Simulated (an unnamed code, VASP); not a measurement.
# Cross-check of BP between VASP and the unnamed code

Wanted: the spread between two codes on one cell, functional and k mesh. The cell is taken from a series of runs on this material, whose earlier steps may have relaxed, scaled, displaced or heated it; both programs get it as it stands.

Method: plane waves, with VASP 6.6.1 beside it; PBE, in the unnamed code.

## (1) Set-up

Symmetry: F-43m, No. 216, cubic system. Conventional cell: a = 4.623 Å, b = 4.623 Å, c = 4.623 Å, α = 90.00°, β = 90.00°, γ = 90.00°. B has 4 P at 2.00 Å nearest. Nearest to P lie 4 B at 2.00 Å. Farther neighbours are not listed.

## (2) VASP: zone-centre phonons, PBE

Second derivatives magnify differences that forces hide, and they need a tight electronic threshold.

Lines of VASP's logs that name or quote its potential files are left out.

INCAR

```
SYSTEM = BP
PREC = Accurate
ENCUT = 500
EDIFF = 1E-08
NELM = 120
ISMEAR = 0
SIGMA = 0.01
LREAL = .FALSE.
ALGO = Normal
GGA = PE
NBANDS = 10
LORBIT = 11
LWAVE = .FALSE.
LCHARG = .FALSE.
ISIF = 2
IBRION = 8
LEPSILON = .TRUE.
LASPH = .TRUE.
GGA_COMPAT = .FALSE.
EFERMI = MIDGAP
KPAR = 2
```

POSCAR

```
BP
1.0
    0.0000000000      2.3114736737      2.3114736737
    2.3114736737      0.0000000000      2.3114736737
    2.3114736737      2.3114736737      0.0000000000
B P
1 1
Direct
    0.0000000000      0.0000000000      0.0000000000
    0.2500000000      0.2500000000      0.2500000000
```

KPOINTS

```
Automatic mesh
0
Gamma
12 12 12
0 0 0
```

PAW data sets: B and P (PBE family, release 64).

The run is started by

```bash
$ mpirun -np 2 vasp_std
```

Numbers of over 12 decimals in the logs are rounded to 6 here.

Output:

```text
[banner, memory and clock lines left out]
running    2 mpi-ranks, on    1 nodes
 distrk:  each k-point on    1 cores,    2 groups
 distr:  one band on    1 cores,    1 groups

 POSCAR found type information on POSCAR B P
 POSCAR found :  2 types and       2 ions
 LDA part: xc-table for (Slater+PW92), standard interpolation
 POSCAR, INCAR and KPOINTS ok, starting setup
 FFT: planning ... GRIDC
 FFT: planning ... GRID_SOFT
 FFT: planning ... GRID
 WAVECAR not read
 entering main loop
       N       E                     dE             d eps       ncg     rms          rms(c)
DAV:   1     0.904273292462E+01    0.90427E+01   -0.40118E+03  1440   0.702E+02
DAV:   2    -0.129515974793E+02   -0.21994E+02   -0.21122E+02  2116   0.107E+02
DAV:   3    -0.134948785079E+02   -0.54328E+00   -0.54233E+00  1784   0.158E+01
DAV:   4    -0.134970789082E+02   -0.22004E-02   -0.22001E-02  1808   0.115E+00
DAV:   5    -0.134970899617E+02   -0.11054E-04   -0.11053E-04  1700   0.764E-02    0.664E+00
DAV:   6    -0.129836934511E+02    0.51340E+00   -0.12900E+00  1620   0.511E+00    0.361E+00
DAV:   7    -0.129090818945E+02    0.74612E-01   -0.18977E-01  1860   0.233E+00    0.125E+00
DAV:   8    -0.129018458939E+02    0.72360E-02   -0.26114E-02  1678   0.941E-01    0.183E-01
DAV:   9    -0.129021630971E+02   -0.31720E-03   -0.67470E-04  1660   0.182E-01    0.103E-01
DAV:  10    -0.129023670384E+02   -0.20394E-03   -0.29221E-04  1722   0.111E-01    0.282E-02
DAV:  11    -0.129023769943E+02   -0.99559E-05   -0.10707E-05  1834   0.234E-02    0.279E-02
DAV:  12    -0.129023780150E+02   -0.10208E-05   -0.38644E-06  1666   0.106E-02    0.618E-03
DAV:  13    -0.129023779945E+02    0.20528E-07   -0.76616E-08  1824   0.209E-03    0.385E-03
DAV:  14    -0.129023780741E+02   -0.79544E-07   -0.35565E-08  1634   0.116E-03    0.319E-04
DAV:  15    -0.129023780448E+02    0.29243E-07   -0.25754E-09   870   0.350E-04    0.549E-04
DAV:  16    -0.129023780484E+02   -0.35835E-08   -0.64103E-10   806   0.136E-04
   1 F= -.12902378E+02 E0= -.12902378E+02  d E =0.000000E+00
 Linear response reoptimize wavefunctions to high precision
DAV:   1    -0.129023780476E+02    0.79149E-09   -0.37387E-11   910   0.420E-05
DAV:   2    -0.129023780476E+02   -0.23988E-10   -0.28173E-12   792   0.120E-05
 Linear response G [H, r] |phi>, progress :
  Direction:   1
       N       E                     dE             d eps       ncg     rms
RMM:   1    -0.443975072244E+02   -0.44398E+02   -0.86017E+01  3656   0.452E+01
RMM:   2    -0.329888187735E+02    0.11409E+02   -0.28742E+00  2351   0.115E+01
RMM:   3    -0.329842778251E+02    0.45409E-02   -0.67267E-02  2480   0.129E+00
RMM:   4    -0.329818549022E+02    0.24229E-02   -0.36235E-03  2567   0.168E-01
RMM:   5    -0.329816052788E+02    0.24962E-03   -0.58858E-04  2565   0.233E-02
RMM:   6    -0.329815555132E+02    0.49766E-04   -0.76481E-05  2634   0.387E-03
RMM:   7    -0.329815414137E+02    0.14100E-04    0.60762E-05  2594   0.847E-04
RMM:   8    -0.329815374569E+02    0.39568E-05    0.81695E-05  2288   0.366E-04
RMM:   9    -0.329815353502E+02    0.21066E-05    0.13002E-04  1907   0.301E-04
RMM:  10    -0.329815359314E+02   -0.58118E-06    0.12598E-04  1728   0.294E-04
RMM:  11    -0.329815351722E+02    0.75923E-06    0.15230E-04  1464   0.296E-04
RMM:  12    -0.329815351330E+02    0.39186E-07    0.22504E-04  1244   0.296E-04
 Linear response G [H, r] |phi>, progress :
  Direction:   2
       N       E                     dE             d eps       ncg     rms
RMM:   1    -0.413694364112E+02   -0.41369E+02   -0.85974E+01  3634   0.432E+01
RMM:   2    -0.340397969606E+02    0.73296E+01   -0.19336E+00  2337   0.996E+00
RMM:   3    -0.340523961041E+02   -0.12599E-01   -0.50207E-02  2467   0.107E+00
RMM:   4    -0.340503551211E+02    0.20410E-02   -0.35312E-03  2572   0.144E-01
RMM:   5    -0.340501003573E+02    0.25476E-03   -0.58628E-04  2578   0.198E-02
RMM:   6    -0.340500500333E+02    0.50324E-04   -0.72438E-05  2651   0.325E-03
RMM:   7    -0.340500359306E+02    0.14103E-04    0.66568E-05  2581   0.647E-04
RMM:   8    -0.340500324764E+02    0.34542E-05    0.90439E-05  2243   0.241E-04
RMM:   9    -0.340500300993E+02    0.23771E-05    0.12750E-04  1953   0.187E-04
RMM:  10    -0.340500306998E+02   -0.60049E-06    0.12442E-04  1787   0.182E-04
RMM:  11    -0.340500298513E+02    0.84842E-06    0.13891E-04  1496   0.182E-04
RMM:  12    -0.340500303689E+02   -0.51755E-06    0.12908E-04  1281   0.182E-04
 Linear response G [H, r] |phi>, progress :
  Direction:   3
       N       E                     dE             d eps       ncg     rms
RMM:   1    -0.248455269961E+02   -0.24846E+02    0.70242E+01  3508   0.422E+01
RMM:   2    -0.202865229377E+02    0.45590E+01   -0.24845E+00  2317   0.103E+01
RMM:   3    -0.202637497942E+02    0.22773E-01   -0.48324E-02  2437   0.122E+00
RMM:   4    -0.202630479968E+02    0.70180E-03   -0.56927E-04  2512   0.163E-01
RMM:   5    -0.202630482061E+02   -0.20936E-06   -0.18408E-05  2525   0.237E-02
RMM:   6    -0.202630483164E+02   -0.11024E-06   -0.10456E-06  2582   0.390E-03
RMM:   7    -0.202630483203E+02   -0.39491E-08   -0.35350E-07  2487   0.774E-04
RMM:   8    -0.202630482773E+02    0.43051E-07    0.21491E-06  2185   0.254E-04
RMM:   9    -0.202630482877E+02   -0.10471E-07    0.80457E-08  1892   0.179E-04
[...]
RMM:   5    -0.604729165756E+00   -0.74129E-02   -0.23297E-04  9313   0.106E-01    0.225E-02
RMM:   6    -0.604884321290E+00   -0.15516E-03   -0.40698E-06  9722   0.146E-02    0.111E-02
RMM:   7    -0.605171027964E+00   -0.28671E-03   -0.21299E-06  9384   0.110E-02    0.679E-04
RMM:   8    -0.605182051386E+00   -0.11023E-04   -0.13177E-08 10122   0.938E-04    0.280E-04
RMM:   9    -0.605186108871E+00   -0.40575E-05   -0.63174E-09  9743   0.602E-04    0.120E-04
RMM:  10    -0.605186312294E+00   -0.20342E-06    0.16210E-09  8612   0.731E-05    0.238E-05
RMM:  11    -0.605186395870E+00   -0.83576E-07    0.23455E-08  7340   0.733E-05    0.306E-06
 change of polarisation eV/A/(eV/A) component  1 :     1.126     0.286     0.179
 dielectric tensor                  component  1 :     9.248     2.092     1.311
 Linear response to external field, progress :
  Direction:   2
       N       E                     dE             d eps       ncg     rms          rms(c)
RMM:   1    -0.563769407236E+00   -0.56377E+00   -0.25381E+00 12677   0.304E+00
RMM:   2    -0.586996030078E+00   -0.23227E-01   -0.60631E-03  9120   0.474E-01    0.128E+00
RMM:   3    -0.575169980486E+00    0.11826E-01   -0.72002E-03  9325   0.486E-01    0.732E-01
RMM:   4    -0.597315980055E+00   -0.22146E-01   -0.76807E-03  9231   0.520E-01    0.131E-01
RMM:   5    -0.604729297810E+00   -0.74133E-02   -0.23281E-04  9313   0.106E-01    0.225E-02
RMM:   6    -0.604884457261E+00   -0.15516E-03   -0.40573E-06  9726   0.146E-02    0.111E-02
RMM:   7    -0.605171141994E+00   -0.28668E-03   -0.21168E-06  9382   0.110E-02    0.679E-04
RMM:   8    -0.605182167169E+00   -0.11025E-04    0.71596E-09 10111   0.939E-04    0.280E-04
RMM:   9    -0.605186219875E+00   -0.40527E-05    0.12698E-08  9756   0.602E-04    0.120E-04
RMM:  10    -0.605186423869E+00   -0.20399E-06    0.16104E-08  8625   0.737E-05    0.239E-05
RMM:  11    -0.605186510874E+00   -0.87006E-07    0.26698E-08  7350   0.739E-05    0.310E-06
 change of polarisation eV/A/(eV/A) component  2 :     0.229     1.126     0.183
 dielectric tensor                  component  2 :     1.680     9.248     1.341
 Linear response to external field, progress :
  Direction:   3
       N       E                     dE             d eps       ncg     rms          rms(c)
RMM:   1    -0.563647594541E+00   -0.56365E+00   -0.25369E+00 12678   0.304E+00
RMM:   2    -0.586995160811E+00   -0.23348E-01   -0.60907E-03  9120   0.474E-01    0.128E+00
RMM:   3    -0.575169949419E+00    0.11825E-01   -0.71988E-03  9325   0.486E-01    0.732E-01
RMM:   4    -0.597315838177E+00   -0.22146E-01   -0.76785E-03  9231   0.520E-01    0.131E-01
RMM:   5    -0.604728915553E+00   -0.74131E-02   -0.23305E-04  9313   0.106E-01    0.225E-02
RMM:   6    -0.604884408315E+00   -0.15549E-03   -0.40948E-06  9729   0.146E-02    0.110E-02
RMM:   7    -0.605170995580E+00   -0.28659E-03   -0.21347E-06  9382   0.110E-02    0.679E-04
RMM:   8    -0.605182027153E+00   -0.11032E-04   -0.15521E-08 10107   0.938E-04    0.280E-04
RMM:   9    -0.605186077206E+00   -0.40501E-05   -0.78968E-09  9755   0.601E-04    0.120E-04
RMM:  10    -0.605186281872E+00   -0.20467E-06   -0.49544E-09  8634   0.730E-05    0.239E-05
RMM:  11    -0.605186366349E+00   -0.84476E-07    0.15134E-08  7311   0.733E-05    0.308E-06
 change of polarisation eV/A/(eV/A) component  3 :     0.190     0.274     1.126
 dielectric tensor                  component  3 :     1.395     2.007     9.248
 Linear response DOF=           2
 Linear response progress:
  Degree of freedom:   1/  2
       N       E                     dE             d eps       ncg     rms          rms(c)
RMM:   1    -0.438712444325E-01   -0.43871E-01   -0.32092E-03 13620   0.113E+00
RMM:   2    -0.404376283205E-01    0.34336E-02   -0.14461E-03  8831   0.239E-01    0.130E-01
RMM:   3    -0.404522268576E-01   -0.14599E-04   -0.26754E-04  9228   0.741E-02    0.702E-02
RMM:   4    -0.407727820414E-01   -0.32056E-03   -0.23763E-04  8981   0.712E-02    0.941E-03
RMM:   5    -0.407265111926E-01    0.46271E-04   -0.51043E-06  9508   0.113E-02    0.110E-03
RMM:   6    -0.407246972032E-01    0.18140E-05   -0.39711E-07  9543   0.150E-03    0.508E-04
RMM:   7    -0.407231882298E-01    0.15090E-05   -0.32648E-07  9616   0.492E-04    0.109E-04
RMM:   8    -0.407235927536E-01   -0.40452E-06   -0.81711E-08  9780   0.133E-04    0.265E-05
RMM:   9    -0.407234374608E-01    0.15529E-06   -0.28611E-08  9965   0.405E-05    0.603E-06
RMM:  10    -0.407234627048E-01   -0.25244E-07   -0.11591E-07  9999   0.150E-05    0.850E-07
RMM:  11    -0.407234578138E-01    0.48909E-08   -0.12166E-07  9402   0.555E-06    0.361E-07
RMM:  12    -0.407234564717E-01    0.13421E-08   -0.72674E-08  5627   0.430E-06    0.790E-08
 first order change of Fermi-energy  -0.24924E+01
 force on displaced ion       1 direction 1 : -17.020  -0.000  -0.000
 Born effective charge ion    1 direction 1 :  -0.319   0.000   0.000
 Linear response progress:
  Degree of freedom:   2/  2
       N       E                     dE             d eps       ncg     rms          rms(c)
RMM:   1    -0.435825242526E-01   -0.43583E-01    0.81320E-03 13078   0.142E+00
RMM:   2    -0.408988312515E-01    0.26837E-02    0.51224E-05  8698   0.221E-01    0.141E-01
RMM:   3    -0.409715937817E-01   -0.72763E-04    0.31107E-05  9262   0.365E-02    0.808E-02
RMM:   4    -0.411988750974E-01   -0.22728E-03   -0.54147E-05  9113   0.369E-02    0.824E-03
RMM:   5    -0.411683980073E-01    0.30477E-04   -0.92080E-06  9629   0.569E-03    0.413E-03
RMM:   6    -0.411582664612E-01    0.10132E-04   -0.54859E-07  9562   0.103E-03    0.209E-03
RMM:   7    -0.411566129543E-01    0.16535E-05    0.88267E-07  9411   0.781E-04    0.116E-04
RMM:   8    -0.411561212353E-01    0.49172E-06    0.11275E-06  9891   0.937E-05    0.676E-05
RMM:   9    -0.411560262435E-01    0.94992E-07    0.16944E-06  9740   0.485E-05    0.112E-05
RMM:  10    -0.411560575000E-01   -0.31257E-07    0.15626E-06 10169   0.185E-05    0.786E-06
RMM:  11    -0.411560547696E-01    0.27304E-08    0.15656E-06  9255   0.131E-05    0.324E-07
RMM:  12    -0.411560496598E-01    0.51098E-08    0.16465E-06  6687   0.106E-05    0.229E-07
RMM:  13    -0.411560515734E-01   -0.19137E-08    0.16348E-06  3916   0.106E-05    0.113E-08
 first order change of Fermi-energy   0.24927E+01
 force on displaced ion       2 direction 1 : -17.021  -0.000  -0.000
 Born effective charge ion    2 direction 1 :   0.315   0.000   0.000
 Born effective charges drift removed
 Linear response finished
```

Parts of OUTCAR (step 2):

```text
ion  position               nearest neighbor table
   1  0.000  0.000  0.000-   2 2.00   2 2.00   2 2.00   2 2.00
   2  0.250  0.250  0.250-   1 2.00   1 2.00   1 2.00   1 2.00

  LATTYP: Found a face centered cubic cell.
 ALAT       =     4.6229473474

 Subroutine GETGRP returns: Found 24 space group operations
 (whereof 24 operations were pure point group operations)

The static configuration has the point symmetry T_d .

 Found     72 irreducible k-points:

   k-points           NKPTS =     72   k-points in BZ     NKDIM =     72   number of bands    NBANDS=     10

   dimension x,y,z NGX =    24 NGY =   24 NGZ =   24
   dimension x,y,z NGXF=    48 NGYF=   48 NGZF=   48

   ENCUT  =  500.0 eV  36.75 Ry    6.06 a.u.   5.96  5.96  5.96*2*pi/ulx,y,z

   NELECT =       8.0000    total number of electrons

 k-points in reciprocal lattice and weights: Automatic mesh
   0.00000000  0.00000000  0.00000000       0.001
   0.08333333  0.00000000  0.00000000       0.005
   0.16666667  0.00000000  0.00000000       0.005
   0.25000000  0.00000000  0.00000000       0.005
   0.33333333  0.00000000  0.00000000       0.005
   0.41666667  0.00000000  0.00000000       0.005
   0.50000000  0.00000000  0.00000000       0.002
   0.08333333  0.08333333  0.00000000       0.003
   0.16666667  0.08333333  0.00000000       0.014
[...]
-0.33333333  0.50000000  0.16666667       0.007
  -0.25000000  0.50000000  0.25000000       0.003

 average (electrostatic) potential at core
       1 -25.5792       2 -81.9020

  Total       -1.1367054     -1.1367054     -1.1367054     -0.0000000     -0.0000000      0.0000000
  in kB      -73.7329606    -73.7329606    -73.7329606     -0.0000000     -0.0000000      0.0000000
  external PRESSURE =     -73.7329606 kB  Pullay stress =       0.0000000 kB

  energy-cutoff  :      500.00
  volume of cell :       24.70
      direct lattice vectors                 reciprocal lattice vectors
     0.000000000  2.311473674  2.311473674    -0.216312219  0.216312219  0.216312219
     2.311473674  0.000000000  2.311473674     0.216312219 -0.216312219  0.216312219
     2.311473674  2.311473674  0.000000000     0.216312219  0.216312219 -0.216312219

 POSITION                                       TOTAL-FORCE (eV/Angst)
 -----------------------------------------------------------------------------------
      0.00000      0.00000      0.00000        -0.000000     -0.000000     -0.000000
      1.15574      1.15574      1.15574         0.000000      0.000000      0.000000
 -----------------------------------------------------------------------------------
    total drift:                                0.000000      0.000000      0.000000

 MACROSCOPIC STATIC DIELECTRIC TENSOR (including local field effects in DFT)
 ------------------------------------------------------
           9.247643     0.000000    -0.000000
          -0.000000     9.247643    -0.000000
           0.000000     0.000000     9.247643
 ------------------------------------------------------

 PIEZOELECTRIC TENSOR (including local field effects)  for field in x, y, z        (C/m^2)
          XX          YY          ZZ          XY          YZ          ZX
  --------------------------------------------------------------------------------
  x     0.00000    -0.00000     0.00000     0.00000     0.02773     0.00000
  y     0.00000    -0.00000     0.00000     0.00000     0.00000     0.02773
  z    -0.00000    -0.00000     0.00000     0.02773     0.00000     0.00000

 BORN EFFECTIVE CHARGES (including local field effects) (in |e|, cummulative output)
 ---------------------------------------------------------------------------------
 ion    1
    1    -0.31872     0.00000     0.00000
    2     0.00000    -0.31872     0.00000
    3     0.00000     0.00000    -0.31872
 ion    2
    1     0.31872     0.00000     0.00000
    2    -0.00000     0.31872     0.00000
    3    -0.00000     0.00000     0.31872

 Eigenvectors and eigenvalues of the dynamical matrix
 ----------------------------------------------------

   1 f  =   22.783091 THz   143.150385 2PiTHz  759.962125 cm-1    94.223252 meV
             X         Y         Z           dx          dy          dz
      0.000000  0.000000  0.000000    -0.000000   -0.608791   -0.608791
      1.155737  1.155737  1.155737     0.000000    0.359685    0.359685

   2 f  =   22.783091 THz   143.150385 2PiTHz  759.962125 cm-1    94.223252 meV
             X         Y         Z           dx          dy          dz
      0.000000  0.000000  0.000000     0.860961   -0.000000    0.000000
      1.155737  1.155737  1.155737    -0.508672    0.000000    0.000000

   3 f  =   22.783091 THz   143.150385 2PiTHz  759.962125 cm-1    94.223252 meV
             X         Y         Z           dx          dy          dz
      0.000000  0.000000  0.000000    -0.000000   -0.608791    0.608791
      1.155737  1.155737  1.155737     0.000000    0.359685   -0.359685

   4 f/i=    0.000459 THz     0.002881 2PiTHz    0.015296 cm-1     0.001896 meV
             X         Y         Z           dx          dy          dz
      0.000000  0.000000  0.000000    -0.365838   -0.340382    0.095131
      1.155737  1.155737  1.155737    -0.619205   -0.576119    0.161015

   5 f/i=    0.000459 THz     0.002881 2PiTHz    0.015296 cm-1     0.001896 meV
             X         Y         Z           dx          dy          dz
      0.000000  0.000000  0.000000     0.337415   -0.377118   -0.051771
      1.155737  1.155737  1.155737     0.571097   -0.638297   -0.087626

   6 f/i=    0.000459 THz     0.002881 2PiTHz    0.015296 cm-1     0.001896 meV
             X         Y         Z           dx          dy          dz
      0.000000  0.000000  0.000000     0.105171    0.025869    0.497008
      1.155737  1.155737  1.155737     0.178009    0.043785    0.841219

 MACROSCOPIC STATIC DIELECTRIC TENSOR IONIC CONTRIBUTION
 ------------------------------------------------------
           0.043722    -0.000000    -0.000000
          -0.000000     0.043722     0.000000
          -0.000000     0.000000     0.043722
 ------------------------------------------------------

 ELASTIC MODULI CONTR FROM IONIC RELAXATION (kBar)
 Direction    XX          YY          ZZ          XY          YZ          ZX
 --------------------------------------------------------------------------------
 XX          -0.0000      0.0000      0.0000      0.0000     -0.0000      0.0000
 YY           0.0000     -0.0000      0.0000      0.0000      0.0000     -0.0000
 ZZ           0.0000      0.0000     -0.0000     -0.0000      0.0000      0.0000
 XY           0.0000      0.0000     -0.0000    -84.5650      0.0000      0.0000
 YZ          -0.0000      0.0000      0.0000      0.0000    -84.5650      0.0000
 ZX           0.0000     -0.0000      0.0000      0.0000      0.0000    -84.5650
 --------------------------------------------------------------------------------

 PIEZOELECTRIC TENSOR IONIC CONTR  for field in x, y, z        (C/m^2)
          XX          YY          ZZ          XY          YZ          ZX
  --------------------------------------------------------------------------------
  x    -0.00000     0.00000     0.00000     0.00000    -0.05722     0.00000
  y     0.00000    -0.00000     0.00000     0.00000     0.00000    -0.05722
  z     0.00000     0.00000    -0.00000    -0.05722     0.00000     0.00000
```

(Continued in part 2 of 2.)

[Lines on the potential files, build, host, timing and source positions are cut from VASP's logs without a mark.]

[Logs are printed without paths, hosts, clocks, repeated set-up lines and the standing remarks that a program may print on its own settings, such as how far it seeks lower states.]

[Hosts, paths, dates, database ids (printed as entryN), source tags and the programs' standing remarks are cut or masked in the printed files.]

[VASP runs that did not converge can be left out without a line of their own.]
